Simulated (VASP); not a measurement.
**Bi2Te2Se: input slips in a phonon run and what they do**

Some phonon runs on Bi2Te2Se get a fault in the input on purpose. Which of them show, and how? The starting structure is a computed structure from the Materials Project.

Method: Kohn-Sham DFT with plane waves and PAW; LDA, in VASP 6.6.1.

## 1. The starting structure

It takes space group R-3m (No. 166, trigonal). The conventional cell has a = 4.322 Å, b = 4.322 Å, c = 31.757 Å, α = 90.00°, β = 90.00°, γ = 120.00°. Nearest to Bi lie 3 Te at 3.05 Å and 3 Se at 3.11 Å. Nearest to Te lie 3 Bi at 3.05 Å. Se has 6 Bi at 3.11 Å nearest. Farther neighbours and most contacts between anions are not listed.

## 2. Reference modes

The cell comes from a relaxation at this level, not shown (154.03 Å³).

Contents of INCAR:

```
SYSTEM = Bi2Te2Se
PREC = Accurate
ENCUT = 450
EDIFF = 1E-08
NELM = 100
ISMEAR = 0
SIGMA = 0.03
LREAL = .FALSE.
ALGO = Normal
GGA = CA
NBANDS = 30
LORBIT = 11
LWAVE = .FALSE.
LCHARG = .FALSE.
KPAR = 8
IBRION = 6
NFREE = 2
POTIM = 0.015
NSW = 1
ISIF = 2
```

Contents of POSCAR:

```
Bi2Te2Se
1.0
   -4.2678582106      0.0000000000      0.0000000000
    2.1339291053     -3.6960736302      0.0000000000
    2.1339291053      1.2320245434      9.7643333947
Bi Te Se
2 2 1
Direct
    0.7898669233      0.3949334617      0.1848003850
    0.2101330767      0.6050665383      0.8151996150
    0.5766715392      0.7883357695      0.3650073087
    0.4233284608      0.2116642305      0.6349926913
    0.0000000000      0.0000000000      0.0000000000
```

Contents of KPOINTS:

```
Automatic mesh
0
Gamma
6 6 6
0 0 0
```

PAW data sets: Bi_d, Te and Se (LDA family, release 64).

The run is started by

```
> mpirun -np 8 vasp_std
```

The log of the run:

```text
[banner, memory and clock lines left out]
running    8 mpi-ranks, on    1 nodes
 distrk:  each k-point on    1 cores,    8 groups
 distr:  one band on    1 cores,    1 groups

 POSCAR found type information on POSCAR BiTeSe
 POSCAR found :  3 types and       5 ions
|                                                                             |
|           W    W    AA    RRRRR   N    N  II  N    N   GGGG   !!!           |
|           W    W   A  A   R    R  NN   N  II  NN   N  G    G  !!!           |
|           W    W  A    A  R    R  N N  N  II  N N  N  G       !!!           |
|           W WW W  AAAAAA  RRRRR   N  N N  II  N  N N  G  GGG   !            |
|           WW  WW  A    A  R   R   N   NN  II  N   NN  G    G                |
|           W    W  A    A  R    R  N    N  II  N    N   GGGG   !!!           |
|                                                                             |
|     For optimal performance we recommend to set                             |
|       NCORE = 2 up to number-of-cores-per-socket                            |
|     NCORE specifies how many cores store one orbital (NPAR=cpu/NCORE).      |
|     This setting can greatly improve the performance of VASP for DFT.       |
|     The default, NCORE=1 might be grossly inefficient on modern             |
|     multi-core architectures or massively parallel machines. Do your        |
|     Unfortunately you need to use the default for GW and RPA                |
|     calculations (for HF NCORE is supported but not extensively tested      |
|     yet).                                                                   |
|                                                                             |

 LDA part: xc-table for (Slater(with rela. corr.)+CA(PZ))
 , standard interpolation
 POSCAR, INCAR and KPOINTS ok, starting setup
 FFT: planning ... GRIDC
 FFT: planning ... GRID_SOFT
 FFT: planning ... GRID
 WAVECAR not read
 entering main loop
       N       E                     dE             d eps       ncg     rms          rms(c)
DAV:   1     0.423733789102E+03    0.42373E+03   -0.20631E+04  1920   0.143E+03
DAV:   2     0.229195712599E+02   -0.40081E+03   -0.38734E+03  2078   0.382E+02
DAV:   3    -0.207954074168E+02   -0.43715E+02   -0.41668E+02  2430   0.140E+02
DAV:   4    -0.226401525385E+02   -0.18447E+01   -0.18258E+01  2228   0.302E+01
DAV:   5    -0.227261458648E+02   -0.85993E-01   -0.85956E-01  2592   0.657E+00    0.763E+00
DAV:   6    -0.223120649242E+02    0.41408E+00   -0.64887E-01  2416   0.544E+00    0.547E+00
DAV:   7    -0.223114748578E+02    0.59007E-03   -0.28733E-01  2390   0.221E+00    0.121E+00
DAV:   8    -0.223046501793E+02    0.68247E-02   -0.25225E-02  2196   0.117E+00    0.484E-01
DAV:   9    -0.223049392395E+02   -0.28906E-03   -0.88806E-03  2116   0.431E-01    0.776E-02
DAV:  10    -0.223048138623E+02    0.12538E-03   -0.51071E-04  2474   0.161E-01    0.368E-02
DAV:  11    -0.223048264009E+02   -0.12539E-04   -0.15211E-04  2152   0.566E-02    0.320E-02
DAV:  12    -0.223048265606E+02   -0.15968E-06   -0.23782E-05  2540   0.287E-02    0.127E-02
DAV:  13    -0.223048268661E+02   -0.30549E-06   -0.22900E-06  2502   0.892E-03    0.579E-03
DAV:  14    -0.223048266150E+02    0.25113E-06   -0.47221E-07  2334   0.558E-03    0.154E-03
DAV:  15    -0.223048266234E+02   -0.84292E-08   -0.19782E-07  1850   0.179E-03    0.571E-04
DAV:  16    -0.223048266209E+02    0.24520E-08   -0.11822E-08  1332   0.949E-04
   1 F= -.22304827E+02 E0= -.22304822E+02  d E =-.891176E-05
[... from here on, the cycles between the ionic steps are left out ...]
   2 F= -.22304490E+02 E0= -.22304486E+02  d E =-.896884E-05
   3 F= -.22304479E+02 E0= -.22304475E+02  d E =-.897043E-05
   4 F= -.22303975E+02 E0= -.22303973E+02  d E =-.434060E-05
   5 F= -.22303917E+02 E0= -.22303911E+02  d E =-.110170E-04
   6 F= -.22304381E+02 E0= -.22304377E+02  d E =-.885537E-05
   7 F= -.22304381E+02 E0= -.22304377E+02  d E =-.886329E-05
   8 F= -.22304126E+02 E0= -.22304121E+02  d E =-.105710E-04
   9 F= -.22304130E+02 E0= -.22304127E+02  d E =-.592704E-05
  10 F= -.22304485E+02 E0= -.22304480E+02  d E =-.893011E-05
  11 F= -.22304485E+02 E0= -.22304480E+02  d E =-.892907E-05
  12 F= -.22304338E+02 E0= -.22304334E+02  d E =-.833518E-05
 Finite differences progress:
  Degree of freedom:   6/  6
  Displacement:        1/  2
  Total:              11/ 12
 bond charge predicted
       N       E                     dE             d eps       ncg     rms          rms(c)
DAV:   1    -0.223020800132E+02    0.22585E-02   -0.75311E-01  1920   0.278E+00    0.235E-01
DAV:   2    -0.223043766959E+02   -0.22967E-02   -0.28726E-02  2356   0.841E-01    0.698E-02
DAV:   3    -0.223043537999E+02    0.22896E-04   -0.92434E-04  2574   0.351E-01    0.610E-02
DAV:   4    -0.223043477483E+02    0.60515E-05   -0.11823E-04  2266   0.622E-02    0.522E-02
DAV:   5    -0.223043382420E+02    0.95063E-05   -0.35353E-05  2118   0.611E-02    0.133E-02
DAV:   6    -0.223043385699E+02   -0.32790E-06   -0.71648E-06  2180   0.224E-02    0.551E-03
DAV:   7    -0.223043384671E+02    0.10288E-06   -0.76022E-07  2558   0.154E-02    0.253E-03
DAV:   8    -0.223043384770E+02   -0.99144E-08   -0.23731E-07  2388   0.331E-03    0.969E-04
DAV:   9    -0.223043384748E+02    0.21746E-08   -0.19923E-08  1474   0.252E-03
  13 F= -.22304338E+02 E0= -.22304334E+02  d E =-.833524E-05
 Finite differences progress:
  Degree of freedom:   6/  6
  Displacement:        2/  2
  Total:              12/ 12
```

Elapsed: 5.3 min, on 8 MPI ranks of AMD EPYC 7R43, shared host; peak memory 5.5 GiB.

The logs omit lines about the potential files and the build; timing stands in the text.

From OUTCAR (step 2):

```text
ion  position               nearest neighbor table
   1  0.790  0.395  0.185-   3 3.03   3 3.03   3 3.03   5 3.05   5 3.05   5 3.05
   2  0.210  0.605  0.815-   4 3.03   4 3.03   4 3.03   5 3.05   5 3.05   5 3.05
   3  0.577  0.788  0.365-   1 3.03   1 3.03   1 3.03   4 3.61   4 3.61   4 3.61
   4  0.423  0.212  0.635-   2 3.03   2 3.03   2 3.03   3 3.61   3 3.61   3 3.61
   5  0.000  0.000  0.000-   1 3.05   2 3.05   1 3.05   2 3.05   2 3.05   1 3.05

  LATTYP: Found a trigonal (rhomboedric) cell.
 ALAT       =    10.0704391436
 COS(alpha) =     0.9101965232

 Subroutine GETGRP returns: Found 12 space group operations
 (whereof 12 operations were pure point group operations)

The static configuration has the point symmetry D_3d.

 Found     32 irreducible k-points:

   k-points           NKPTS =     32   k-points in BZ     NKDIM =     32   number of bands    NBANDS=     30

   dimension x,y,z NGX =    30 NGY =   30 NGZ =   70
   dimension x,y,z NGXF=    60 NGYF=   60 NGZF=  140

   ENCUT  =  450.0 eV  33.07 Ry    5.75 a.u.   7.38  7.38 17.42*2*pi/ulx,y,z

   NELECT =      48.0000    total number of electrons

 k-points in reciprocal lattice and weights: Automatic mesh
   0.00000000  0.00000000  0.00000000       0.005
   0.16666667 -0.00000000  0.00000000       0.028
   0.33333333 -0.00000000  0.00000000       0.028
   0.50000000  0.00000000 -0.00000000       0.014
   0.00000000  0.16666667  0.00000000       0.028
   0.16666667  0.16666667  0.00000000       0.056
   0.33333333  0.16666667  0.00000000       0.056
   0.00000000  0.33333333  0.00000000       0.028
   0.16666667  0.33333333  0.00000000       0.056
[...]
0.16666667  0.16666667  0.33333333       0.028
   0.00000000  0.00000000  0.50000000       0.005

 average (electrostatic) potential at core
       1-105.1291       2-105.1120       3 -88.9678       4 -88.9357       5 -58.1532

 E-fermi :   6.2084

 k-point     1 :       0.0000    0.0000    0.0000
  band No.  band energies     occupation
    ...
     20       4.5871      2.00000
     21       4.5871      2.00000
     22       5.2310      2.00000
     23       5.2310      2.00000
     24       6.1570      1.98458
     25       6.2598      0.01542
     26       6.9306      0.00000
     27       6.9306      0.00000
     28       8.1391      0.00000
     29       8.5222      0.00000
    ...

 k-point     2 :       0.1667   -0.0000    0.0000
  band No.  band energies     occupation
    ...
     20       4.4776      2.00000
     21       4.6079      2.00000
     22       4.7667      2.00000
     23       5.1467      2.00000
     24       5.6062      2.00000
     25       7.2553      0.00000
     26       7.5738      0.00000
     27       7.6408      0.00000
     28       8.3935      0.00000
     29       8.6534      0.00000
    ...

 k-point     3 :       0.3333   -0.0000    0.0000
  band No.  band energies     occupation
    ...
     20       3.7363      2.00000
     21       4.0679      2.00000
     22       4.4297      2.00000
     23       4.5200      2.00000
     24       4.5464      2.00000
     25       7.8439      0.00000
     26       8.3505      0.00000
     27       8.6512      0.00000
     28       8.9162      0.00000
     29       8.9958      0.00000
    ...

  Total       -0.0038829     -0.0038829     -0.0023623      0.0000000      0.0000000      0.0000000
  in kB       -0.0403901     -0.0403901     -0.0245728      0.0000000      0.0000000      0.0000000
  external PRESSURE =      -0.0351177 kB  Pullay stress =       0.0000000 kB

  energy-cutoff  :      450.00
  volume of cell :      154.03
      direct lattice vectors                 reciprocal lattice vectors
    -4.267858211  0.000000000  0.000000000    -0.234309565 -0.135278690  0.068275697
     2.133929105 -3.696073630  0.000000000     0.000000000 -0.270557381  0.034137848
     2.133929105  1.232024543  9.764333395     0.000000000  0.000000000  0.102413545

 POSITION                                       TOTAL-FORCE (eV/Angst)
 -----------------------------------------------------------------------------------
     -2.13393     -1.23202      1.80445         0.000000      0.000000     -0.016491
      2.13393     -1.23202      7.95988        -0.000000     -0.000000     -0.021236
     -0.00000     -2.46405      3.56405        -0.000000      0.000000     -0.013679
      0.00000     -0.00000      6.20028        -0.000000      0.000000     -0.013647
      0.00000      0.00000     -0.01500         0.000000     -0.000000      0.065053
 -----------------------------------------------------------------------------------
    total drift:                               -0.000004     -0.000002      0.000189

  FREE ENERGIE OF THE ION-ELECTRON SYSTEM (eV)
  ---------------------------------------------------
  free  energy   TOTEN  =       -22.3043384748 eV

  energy  without entropy=      -22.3043301396  energy(sigma->0) =      -22.30433431

 Eigenvectors and eigenvalues of the dynamical matrix
 ----------------------------------------------------

   1 f  =    4.503495 THz    28.296294 2PiTHz  150.220427 cm-1    18.624951 meV
             X         Y         Z           dx          dy          dz
     -2.133929 -1.232025  1.804453    -0.000000    0.000000    0.474747
      2.133929 -1.232025  7.959881     0.000000    0.000000   -0.474747
     -0.000000 -2.464049  3.564053    -0.000000    0.000000   -0.524037
      0.000000 -0.000000  6.200280    -0.000000    0.000000    0.524037
      0.000000  0.000000  0.000000     0.000000   -0.000000    0.000000

   2 f  =    4.072531 THz    25.588465 2PiTHz  135.845000 cm-1    16.842626 meV
             X         Y         Z           dx          dy          dz
     -2.133929 -1.232025  1.804453    -0.000000   -0.000000    0.378891
      2.133929 -1.232025  7.959881    -0.000000   -0.000000    0.378891
     -0.000000 -2.464049  3.564053     0.000000    0.000000   -0.574605
      0.000000 -0.000000  6.200280     0.000000    0.000000   -0.574605
      0.000000  0.000000  0.000000    -0.000000   -0.000000    0.229220

   3 f  =    3.860874 THz    24.258586 2PiTHz  128.784889 cm-1    15.967284 meV
             X         Y         Z           dx          dy          dz
     -2.133929 -1.232025  1.804453    -0.000000   -0.000000    0.280748
      2.133929 -1.232025  7.959881    -0.000000   -0.000000    0.280748
     -0.000000 -2.464049  3.564053     0.000000   -0.000000    0.002060
      0.000000 -0.000000  6.200280     0.000000   -0.000000    0.002060
      0.000000  0.000000  0.000000    -0.000000    0.000000   -0.917798

   4 f  =    3.544231 THz    22.269063 2PiTHz  118.222836 cm-1    14.657757 meV
             X         Y         Z           dx          dy          dz
     -2.133929 -1.232025  1.804453    -0.000001    0.092443   -0.000000
      2.133929 -1.232025  7.959881    -0.000001    0.092443    0.000000
     -0.000000 -2.464049  3.564053     0.000004   -0.427222    0.000000
      0.000000 -0.000000  6.200280     0.000004   -0.427222   -0.000000
      0.000000  0.000000  0.000000    -0.000007    0.786048    0.000000

   5 f  =    3.544231 THz    22.269063 2PiTHz  118.222836 cm-1    14.657757 meV
             X         Y         Z           dx          dy          dz
     -2.133929 -1.232025  1.804453     0.092443    0.000001    0.000000
      2.133929 -1.232025  7.959881     0.092443    0.000001    0.000000
     -0.000000 -2.464049  3.564053    -0.427222   -0.000004   -0.000000
      0.000000 -0.000000  6.200280    -0.427222   -0.000004   -0.000000
      0.000000  0.000000  0.000000     0.786048    0.000007   -0.000000

   6 f  =    3.412149 THz    21.439161 2PiTHz  113.817023 cm-1    14.111506 meV
             X         Y         Z           dx          dy          dz
     -2.133929 -1.232025  1.804453    -0.000004    0.373296    0.000000
      2.133929 -1.232025  7.959881     0.000004   -0.373296   -0.000000
     -0.000000 -2.464049  3.564053     0.000006   -0.600541    0.000000
      0.000000 -0.000000  6.200280    -0.000006    0.600541   -0.000000
      0.000000  0.000000  0.000000     0.000000    0.000000    0.000000

   7 f  =    3.412149 THz    21.439161 2PiTHz  113.817023 cm-1    14.111506 meV
             X         Y         Z           dx          dy          dz
     -2.133929 -1.232025  1.804453     0.373296    0.000004   -0.000000
      2.133929 -1.232025  7.959881    -0.373296   -0.000004    0.000000
     -0.000000 -2.464049  3.564053    -0.600541   -0.000006   -0.000000
      0.000000 -0.000000  6.200280     0.600541    0.000006    0.000000
      0.000000  0.000000  0.000000     0.000000    0.000000    0.000000

   8 f  =    2.439026 THz    15.324853 2PiTHz   81.357155 cm-1    10.086997 meV
             X         Y         Z           dx          dy          dz
     -2.133929 -1.232025  1.804453     0.000005    0.463065    0.000000
      2.133929 -1.232025  7.959881     0.000005    0.463065   -0.000000
     -0.000000 -2.464049  3.564053    -0.000004   -0.383704    0.000000
      0.000000 -0.000000  6.200280    -0.000004   -0.383704   -0.000000
      0.000000  0.000000  0.000000    -0.000005   -0.526008   -0.000000

   9 f  =    2.439026 THz    15.324853 2PiTHz   81.357155 cm-1    10.086997 meV
             X         Y         Z           dx          dy          dz
     -2.133929 -1.232025  1.804453     0.463065   -0.000005    0.000000
      2.133929 -1.232025  7.959881     0.463065   -0.000005    0.000000
     -0.000000 -2.464049  3.564053    -0.383704    0.000004    0.000000
      0.000000 -0.000000  6.200280    -0.383704    0.000004   -0.000000
      0.000000  0.000000  0.000000    -0.526008    0.000005    0.000000

  10 f  =    1.942196 THz    12.203177 2PiTHz   64.784681 cm-1     8.032273 meV
             X         Y         Z           dx          dy          dz
     -2.133929 -1.232025  1.804453    -0.000000   -0.000000   -0.524037
      2.133929 -1.232025  7.959881     0.000000   -0.000000    0.524037
     -0.000000 -2.464049  3.564053    -0.000000   -0.000000   -0.474747
      0.000000 -0.000000  6.200280     0.000000   -0.000000    0.474747
      0.000000  0.000000  0.000000     0.000000   -0.000000    0.000000

  11 f  =    1.238354 THz     7.780808 2PiTHz   41.307043 cm-1     5.121418 meV
             X         Y         Z           dx          dy          dz
     -2.133929 -1.232025  1.804453     0.000003    0.600541   -0.000000
      2.133929 -1.232025  7.959881    -0.000003   -0.600541    0.000000
     -0.000000 -2.464049  3.564053     0.000002    0.373296   -0.000000
      0.000000 -0.000000  6.200280    -0.000002   -0.373296    0.000000
      0.000000  0.000000  0.000000     0.000000   -0.000000   -0.000000

  12 f  =    1.238354 THz     7.780808 2PiTHz   41.307043 cm-1     5.121418 meV
             X         Y         Z           dx          dy          dz
     -2.133929 -1.232025  1.804453     0.600541   -0.000003   -0.000000
      2.133929 -1.232025  7.959881    -0.600541    0.000003    0.000000
     -0.000000 -2.464049  3.564053     0.373296   -0.000002   -0.000000
      0.000000 -0.000000  6.200280    -0.373296    0.000002    0.000000
      0.000000  0.000000  0.000000    -0.000000   -0.000000    0.000000

  13 f/i=    0.001867 THz     0.011730 2PiTHz    0.062273 cm-1     0.007721 meV
             X         Y         Z           dx          dy          dz
     -2.133929 -1.232025  1.804453     0.000000   -0.000000   -0.526899
      2.133929 -1.232025  7.959881     0.000000   -0.000000   -0.526899
     -0.000000 -2.464049  3.564053     0.000000   -0.000000   -0.412098
      0.000000 -0.000000  6.200280     0.000000   -0.000000   -0.412098
      0.000000  0.000000  0.000000     0.000000   -0.000000   -0.324199

  14 f/i=    0.004115 THz     0.025853 2PiTHz    0.137249 cm-1     0.017017 meV
             X         Y         Z           dx          dy          dz
     -2.133929 -1.232025  1.804453     0.526320    0.003640    0.000000
      2.133929 -1.232025  7.959881     0.526320    0.003640    0.000000
     -0.000000 -2.464049  3.564053     0.412607    0.002853    0.000000
      0.000000 -0.000000  6.200280     0.412607    0.002853    0.000000
      0.000000  0.000000  0.000000     0.324714    0.002245    0.000000

  15 f/i=    0.004115 THz     0.025853 2PiTHz    0.137249 cm-1     0.017017 meV
             X         Y         Z           dx          dy          dz
     -2.133929 -1.232025  1.804453    -0.003640    0.526320   -0.000000
      2.133929 -1.232025  7.959881    -0.003640    0.526320   -0.000000
     -0.000000 -2.464049  3.564053    -0.002853    0.412607   -0.000000
      0.000000 -0.000000  6.200280    -0.002853    0.412607   -0.000000
      0.000000  0.000000  0.000000    -0.002245    0.324714   -0.000000

 ELASTIC MODULI CONTR FROM IONIC RELAXATION (kBar)
 Direction    XX          YY          ZZ          XY          YZ          ZX
 --------------------------------------------------------------------------------
 XX        -174.2654    -40.7815   -191.4123     -0.0000    138.7881      0.0000
 YY         -40.7815   -174.2654   -191.4123     -0.0000   -138.7881      0.0000
 ZZ        -191.4123   -191.4123   -341.3508     -0.0000      0.0000      0.0000
 XY          -0.0000     -0.0000     -0.0000    -66.7419      0.0000    138.7882
 YZ         138.7881   -138.7881      0.0000      0.0000   -290.9124     -0.0000
 ZX           0.0000      0.0000      0.0000    138.7882     -0.0000   -290.9127
 --------------------------------------------------------------------------------

 total charge
# of ion       s       p       d       tot
------------------------------------------
    1        1.604   1.149   9.952  12.705
    2        1.604   1.149   9.952  12.705
    3        1.413   1.925   0.030   3.367
    4        1.413   1.925   0.030   3.367
    5        1.486   2.301   0.024   3.811
--------------------------------------------------
tot          7.520   8.447  19.987  35.955

[... 3 further parts left out ...]
```

The last energy, forces, stress and levels in OUTCAR belong to the last displaced cell, not to the cell of POSCAR.

Reference: the zone-centre modes are A1g (2) 150.2, A2u (2) 135.8, A2u (1) 128.8, Eu (2) 118.2, Eg (2) 113.8, Eu (1) 81.4, A1g (1) 64.8, Eg (1) 41.3 cm⁻¹.

[end of part 1 of 2]

[Lines on the potential files, build, host, timing and source positions are cut from VASP's logs without a mark.]

[Logs are printed without paths, hosts, clocks, repeated set-up lines and the standing remarks that a program may print on its own settings, such as how far it seeks lower states.]

[Hosts, paths, dates, database ids (printed as entryN), source tags and the programs' standing remarks are cut or masked in the printed files.]
